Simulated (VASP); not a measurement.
# P4N6O (Pnnm) in VASP: electric field gradients with r2SCAN

Aim: the electric field gradients of P4N6O with r2SCAN.

Everything below comes from runs of VASP 6.6.1. Logs are shortened: lines on timing, memory, paths and dates and some standing lists are left out, and cuts for length are marked.

## 1. The cell of the first run

Symmetry: Pnnm, No. 58, orthorhombic system. The conventional cell has a = 6.103 Å, b = 6.840 Å, c = 6.823 Å, α = 90.00°, β = 90.00°, γ = 90.00°. P (site symmetry 2) has 4 N at 1.55 to 1.70 Å within 2.1 Å. P (site symmetry m) has 3 N at 1.56 to 1.65 Å and 1 O at 1.58 Å within 2.1 Å. N (site symmetry 1) has 2 P at 1.55 to 1.56 Å within 2.1 Å. Within 2.2 Å of N (site symmetry m) lie 3 P at 1.65 to 1.70 Å. Within 2.1 Å of O (site symmetry 2/m) lie 2 P at 1.58 Å.

## 2. Electric field gradients, r2SCAN

Contents of POSCAR:

```
P4N6O
1.0
    6.1034294700      0.0000000000      0.0000000000
    0.0000000000      6.8399140600      0.0000000000
    0.0000000000      0.0000000000      6.8232909600
P N O
8 12 2
Direct
    0.0000000000      0.5000000000      0.8141117400
    0.5000000000      0.0000000000      0.6858882600
    0.0000000000      0.5000000000      0.1858882600
    0.5000000000      0.0000000000      0.3141117400
    0.2946021900      0.3601151400      0.5000000000
    0.7946021900      0.1398848600      0.0000000000
    0.7053978100      0.6398848600      0.5000000000
    0.2053978100      0.8601151400      0.0000000000
    0.1755836700      0.3801225700      0.7010648700
    0.6755836700      0.1198774300      0.7989351300
    0.8244163300      0.6198774300      0.7010648700
    0.3244163300      0.8801225700      0.7989351300
    0.8244163300      0.6198774300      0.2989351300
    0.3244163300      0.8801225700      0.2010648700
    0.1755836700      0.3801225700      0.2989351300
    0.6755836700      0.1198774300      0.2010648700
    0.3982270900      0.1371340000      0.5000000000
    0.8982270900      0.3628660000      0.0000000000
    0.1017729100      0.6371340000      0.0000000000
    0.6017729100      0.8628660000      0.5000000000
    0.5000000000      0.5000000000      0.5000000000
    0.0000000000      0.0000000000      0.0000000000
```

Contents of INCAR.step1:

```
PREC = Accurate
ENCUT = 520
ISMEAR = -1
SIGMA = 0.02
LREAL = Auto
LASPH = T
NELM = 100
NBANDS = 73
GGA = PE
ALGO = Normal
EDIFF = 1E-4
LWAVE = T
LCHARG = F
```

Contents of INCAR.step2:

```
PREC = Accurate
ENCUT = 520
EDIFF = 1E-8
ISMEAR = -1
SIGMA = 0.02
LREAL = Auto
LASPH = T
NELM = 100
ALGO = Normal
ISIF = 2
LWAVE = F
LCHARG = F
METAGGA = R2SCAN
LMIXTAU = T
LEFG = T
NBANDS = 73
ISTART = 1
```

Contents of KPOINTS:

```
regular mesh
0
Gamma
  4 4 4
```

Potentials or basis: VASP PAW PBE potentials, release 64 (P, N, O).

Launch:

```console
$ cat potpaw_PBE.64/P/POTCAR potpaw_PBE.64/N/POTCAR potpaw_PBE.64/O/POTCAR > POTCAR
$ cp INCAR.step1 INCAR
$ mpirun -np 1 vasp_std > vasp.out
$ cp INCAR.step2 INCAR
$ mpirun -np 1 vasp_std > vasp.out
```

OUTCAR:

```text
PREC = Accurate
   ENCUT = 520
   EDIFF = 1E-8
   ISMEAR = -1
   LREAL = Auto
   LASPH = T
   NELM = 100
   ISIF = 2
   METAGGA = R2SCAN
   ISTART = 1

 ion  position               nearest neighbor table
   1  0.000  0.500  0.814-   9 1.55  11 1.55  18 1.70  19 1.70   3 2.54   5 2.96   7 2.96
   2  0.500  0.000  0.686-  10 1.55  12 1.55  17 1.70  20 1.70   4 2.54   6 2.96   8 2.96
   3  0.000  0.500  0.186-  13 1.55  15 1.55  18 1.70  19 1.70   1 2.54   5 2.96   7 2.96
   4  0.500  0.000  0.314-  14 1.55  16 1.55  17 1.70  20 1.70   2 2.54   6 2.96   8 2.96
   5  0.295  0.360  0.500-   9 1.56  15 1.56  21 1.58  17 1.65   1 2.96   3 2.96
   6  0.795  0.140  0.000-  10 1.56  16 1.56  22 1.58  18 1.65   2 2.96   4 2.96
   7  0.705  0.640  0.500-  11 1.56  13 1.56  21 1.58  20 1.65   1 2.96   3 2.96
   8  0.205  0.860  0.000-  12 1.56  14 1.56  22 1.58  19 1.65   2 2.96   4 2.96
   9  0.176  0.380  0.701-   1 1.55   5 1.56
  10  0.676  0.120  0.799-   2 1.55   6 1.56
  11  0.824  0.620  0.701-   1 1.55   7 1.56
  12  0.324  0.880  0.799-   2 1.55   8 1.56
  13  0.824  0.620  0.299-   3 1.55   7 1.56
  14  0.324  0.880  0.201-   4 1.55   8 1.56
  15  0.176  0.380  0.299-   3 1.55   5 1.56
  16  0.676  0.120  0.201-   4 1.55   6 1.56
  17  0.398  0.137  0.500-   5 1.65   4 1.70   2 1.70
  18  0.898  0.363  0.000-   6 1.65   3 1.70   1 1.70
  19  0.102  0.637  0.000-   8 1.65   3 1.70   1 1.70
  20  0.602  0.863  0.500-   7 1.65   4 1.70   2 1.70
  21  0.500  0.500  0.500-   5 1.58   7 1.58
  22  0.000  0.000  0.000-   6 1.58   8 1.58

  LATTYP: Found a simple orthorhombic cell.
 ALAT       =     6.1034294700
 B/A-ratio  =     1.1179437714
 C/A-ratio  =     1.1206673385

  Lattice vectors:

 A1 = (  -6.1034294700,   0.0000000000,   0.0000000000)
 A2 = (   0.0000000000,   0.0000000000,   6.8232909600)
 A3 = (   0.0000000000,   6.8399140600,   0.0000000000)

Analysis of symmetry for initial positions (statically):
=====================================================================
 Subroutine PRICEL returns:
 Original cell was already a primitive cell.

 Routine SETGRP: Setting up the symmetry group for a
 simple orthorhombic supercell.

 Subroutine GETGRP returns: Found  8 space group operations
 (whereof  4 operations were pure point group operations)
 out of a pool of  8 trial point group operations.

The static configuration has the point symmetry C_2h.
 The point group associated with its full space group is D_2h.

Analysis of symmetry for dynamics (positions and initial velocities):
=====================================================================
 Subroutine PRICEL returns:
 Original cell was already a primitive cell.

 Routine SETGRP: Setting up the symmetry group for a
 simple orthorhombic supercell.

 Subroutine GETGRP returns: Found  8 space group operations
 (whereof  4 operations were pure point group operations)
 out of a pool of  8 trial point group operations.

The dynamic configuration has the point symmetry C_2h.
 The point group associated with its full space group is D_2h.

 Subroutine INISYM returns: Found  8 space group operations
 (whereof  4 operations are pure point group operations),
 and found     1 'primitive' translations

----------------------------------------------------------------------------------------

                                     Primitive cell

  volume of cell :     284.8515

  direct lattice vectors                    reciprocal lattice vectors
     6.103429470  0.000000000  0.000000000     0.163842313  0.000000000  0.000000000
     0.000000000  6.839914060  0.000000000     0.000000000  0.146200667  0.000000000
     0.000000000  0.000000000  6.823290960     0.000000000  0.000000000  0.146556846

  length of vectors
     6.103429470  6.839914060  6.823290960     0.163842313  0.146200667  0.146556846

  position of ions in fractional coordinates (direct lattice)
     0.000000000  0.500000000  0.814111740
     0.500000000  0.000000000  0.685888260
     0.000000000  0.500000000  0.185888260
     0.500000000  0.000000000  0.314111740
     0.294602190  0.360115140  0.500000000
     0.794602190  0.139884860  0.000000000
[... 14 lines left out ...]
     0.500000000  0.500000000  0.500000000
     0.000000000  0.000000000  0.000000000

  ion indices of the primitive-cell ions
   primitive index   ion index
                 1           1
                 2           2
[... 106 lines left out ...]
   EFERMI =   0.00;   METHOD = LEGACY
   ISMEAR =    -1;   SIGMA  =   0.02  broadening in eV -4-tet -1-fermi 0-gaus
   EFERMI_NEDOS =   21; number of points for ismear=-14 and -15
   IALGO  =     38    algorithm
   IMIX   =      4    mixing-type and parameters
     AMIX     =   0.40;   BMIX     =  1.00
     AMIX_MAG =   1.60;   BMIX_MAG =  1.00
  volume/ion in A,a.u.               =      12.95        87.38
  Fermi-wavevector in a.u.,A,eV,Ry     =   1.199337  2.266419 19.570756  1.438410
  Thomas-Fermi vector in A             =   2.335203
   LORBIT       =      0    0 simple, 1 ext, 2 COOP (PROOUT), +10 PAW based schemes
   METAGGA = R2SCAN    functional components
   LHFCALC =     F    Hartree Fock is set to
   AEXX    =    0.0000 exact exchange contribution
   IVDW    =     0    specifies the selected vdW correction
   LEPSILON=     F    determine dielectric tensor
   LRPA    =     F    only Hartree local field effects (RPA)
 non-spin polarized calculation
  energy-cutoff  :      520.00
  volume of cell :      284.85
 maximum number of plane-waves:      7692
 NGX is ok and might be reduce to    48
   NGX = 23   NGY = 25   NGZ = 25

 number of electron     112.0000020 magnetization

 Free energy of the ion-electron system (eV)
  ---------------------------------------------------
  ext. energy  EPLUGINS =         0.00000000
  ---------------------------------------------------
  free energy    TOTEN  =      -209.45360082 eV

  energy without entropy =     -209.45360082  energy(sigma->0) =     -209.45360082

 E-fermi :   3.1567     XC(G=0):  -9.7697

 val. band max:        2.6640663520   @ k =   0.0000   0.0000   0.5000
 cond. band min:       7.8425952517   @ k =   0.5000   0.5000   0.0000
 fundamental gap:      5.1785288996
 Fermi energy:         3.1566886448

 k-point     1 :       0.0000    0.0000    0.0000
  band No.  band energies     occupation
      1     -20.0532      2.00000
      2     -19.9391      2.00000
      3     -17.8217      2.00000
      4     -17.6284      2.00000
      5     -15.9910      2.00000
      6     -15.9017      2.00000
[... 1693 lines left out ...]
     67      10.5990      0.00000
     68      10.5990      0.00000

 [... further k-points ...]

 [bands above 68 left out]

------------------------ aborting loop because EDIFF is reached ----------------------------------------

  FORCE on cell =-STRESS in cart. coord.  units (eV):
  Direction    XX          YY          ZZ          XY          YZ          ZX
  --------------------------------------------------------------------------------------
  -------------------------------------------------------------------------------------
  Total       -0.0469745     -0.0753602     -0.0807053      0.0000000      0.0000000      0.0000000
  in kB       -0.2642131     -0.4238712     -0.4539355      0.0000000      0.0000000      0.0000000
  external PRESSURE =      -0.3806733 kB  Pullay stress =       0.0000000 kB

 VOLUME and BASIS-vectors are now :
 -----------------------------------------------------------------------------
  energy-cutoff  :      520.00
  volume of cell :      284.85
      direct lattice vectors                 reciprocal lattice vectors
     6.103429470  0.000000000  0.000000000     0.163842313  0.000000000  0.000000000
     0.000000000  6.839914060  0.000000000     0.000000000  0.146200667  0.000000000
     0.000000000  0.000000000  6.823290960     0.000000000  0.000000000  0.146556846

 POSITION                                       TOTAL-FORCE (eV/Angst)
 -----------------------------------------------------------------------------------
      0.00000      3.41996      5.55492         0.000000      0.000000     -0.012455
      3.05171      0.00000      4.68002         0.000000      0.000000      0.012455
      0.00000      3.41996      1.26837         0.000000      0.000000      0.012455
      3.05171      0.00000      2.14328         0.000000      0.000000     -0.012455
      1.79808      2.46316      3.41165        -0.027145     -0.013153     -0.000000
      4.84980      0.95680      0.00000        -0.027145      0.013153     -0.000000
[... 14 lines left out ...]
      3.05171      3.41996      3.41165         0.000000      0.000000      0.000000
      0.00000      0.00000      0.00000         0.000000      0.000000      0.000000
 -----------------------------------------------------------------------------------
    total drift:                               -0.000000     -0.000000      0.000000

  FREE ENERGIE OF THE ION-ELECTRON SYSTEM (eV)
  ---------------------------------------------------
  free  energy   TOTEN  =      -209.4536008152 eV

  energy  without entropy=     -209.4536008152  energy(sigma->0) =     -209.45360082

 Electric field gradients (V/A^2)
---------------------------------------------------------------------
 ion       V_xx      V_yy      V_zz      V_xy      V_xz      V_yz
---------------------------------------------------------------------
   1     -14.200    19.992    -5.791    45.988     0.000     0.000
   2     -14.200    19.992    -5.791   -45.988    -0.000     0.000
   3     -14.200    19.992    -5.791    45.988     0.000     0.000
   4     -14.200    19.992    -5.791   -45.988     0.000     0.000
   5      20.559    38.532   -59.091    35.810     0.000     0.000
   6      20.559    38.532   -59.091   -35.810    -0.000     0.000
[... 14 lines left out ...]
  21      72.880    13.074   -85.953   106.838     0.000     0.000
  22      72.880    13.074   -85.953  -106.838    -0.000    -0.000
---------------------------------------------------------------------

 Electric field gradients after diagonalization (V/A^2)
 (convention: |V_zz| > |V_xx| > |V_yy|)
----------------------------------------------------------------------
 ion       V_xx      V_yy      V_zz     asymmetry (V_yy - V_xx)/ V_zz
----------------------------------------------------------------------
   1     -46.167    -5.791    51.959       0.777
   2     -46.167    -5.791    51.959       0.777
   3     -46.167    -5.791    51.959       0.777
   4     -46.167    -5.791    51.959       0.777
   5     -59.091    -7.375    66.465       0.778
   6     -59.091    -7.375    66.465       0.778
[... 14 lines left out ...]
  21     -85.953   -67.967   153.920       0.117
  22     -85.953   -67.967   153.920       0.117
----------------------------------------------------------------------

           NMR quadrupolar parameters

 Cq : quadrupolar parameter    Cq=e*Q*V_zz/h
 eta: asymmetry parameters     (V_yy - V_xx)/ V_zz
 Q  : nuclear electric quadrupole moment in mb (millibarn)
----------------------------------------------------------------------
 ion       Cq(MHz)       eta       Q (mb)
----------------------------------------------------------------------
   1       0.126       0.777       1.000
   2       0.126       0.777       1.000
   3       0.126       0.777       1.000
   4       0.126       0.777       1.000
   5       0.161       0.778       1.000
   6       0.161       0.778       1.000
[... 14 lines left out ...]
  21       0.372       0.117       1.000
  22       0.372       0.117       1.000
----------------------------------------------------------------------
```

Wall time 29 min (1 thread of Intel Xeon 6975P-C (Granite Rapids), shared host); peak memory 0.6 GiB.

Results:

| Property | Result |
| --- | --- |
| Free energy | -209.4536 eV |
| Pressure | 0.0 GPa |
| Largest force | 0.030 eV/Å |
| Band gap on the k mesh | 5.18 eV, indirect (least direct gap 5.48 eV) |

Forces on the atoms (eV/Å):
```
P    0.000  0.000 -0.012
P    0.000  0.000  0.012
P    0.000  0.000  0.012
P    0.000  0.000 -0.012
P   -0.027 -0.013  0.000
P   -0.027  0.013  0.000
P    0.027  0.013  0.000
P    0.027 -0.013  0.000
N   -0.001  0.002  0.000
N   -0.001 -0.002  0.000
N    0.001 -0.002  0.000
N    0.001  0.002  0.000
N    0.001 -0.002  0.000
N    0.001  0.002  0.000
N   -0.001  0.002  0.000
N   -0.001 -0.002  0.000
N   -0.011  0.010  0.000
N   -0.011 -0.010  0.000
N    0.011  0.010  0.000
N    0.011 -0.010  0.000
O    0.000  0.000  0.000
O    0.000  0.000  0.000
```

Electric field gradients, principal values (V/Å²):
| atom | least | middle | greatest (by size) |
| --- | --- | --- | --- |
| 1 P | -5.791 | -46.167 | 51.959 |
| 2 P | -5.791 | -46.167 | 51.959 |
| 3 P | -5.791 | -46.167 | 51.959 |
| 4 P | -5.791 | -46.167 | 51.959 |
| 5 P | -7.375 | -59.091 | 66.465 |
| 6 P | -7.375 | -59.091 | 66.465 |
| 7 P | -7.375 | -59.091 | 66.465 |
| 8 P | -7.375 | -59.091 | 66.465 |
| 9 N | -20.984 | -34.606 | 55.590 |
| 10 N | -20.984 | -34.606 | 55.590 |
| 11 N | -20.984 | -34.606 | 55.590 |
| 12 N | -20.984 | -34.606 | 55.590 |
| 13 N | -20.984 | -34.606 | 55.590 |
| 14 N | -20.984 | -34.606 | 55.590 |
| 15 N | -20.984 | -34.606 | 55.590 |
| 16 N | -20.984 | -34.606 | 55.590 |
| 17 N | 37.905 | 41.496 | -79.400 |
| 18 N | 37.905 | 41.496 | -79.400 |
| 19 N | 37.905 | 41.496 | -79.400 |
| 20 N | 37.905 | 41.496 | -79.400 |
| 21 O | -67.967 | -85.953 | 153.920 |
| 22 O | -67.967 | -85.953 | 153.920 |

Caveat: without QUAD_EFG the Cq values of the log hold for a quadrupole moment of 1 mb, not for the nuclei; the PAW data sets were made with another functional, which shifts forces and pressure a little. A k mesh can miss the band edges.
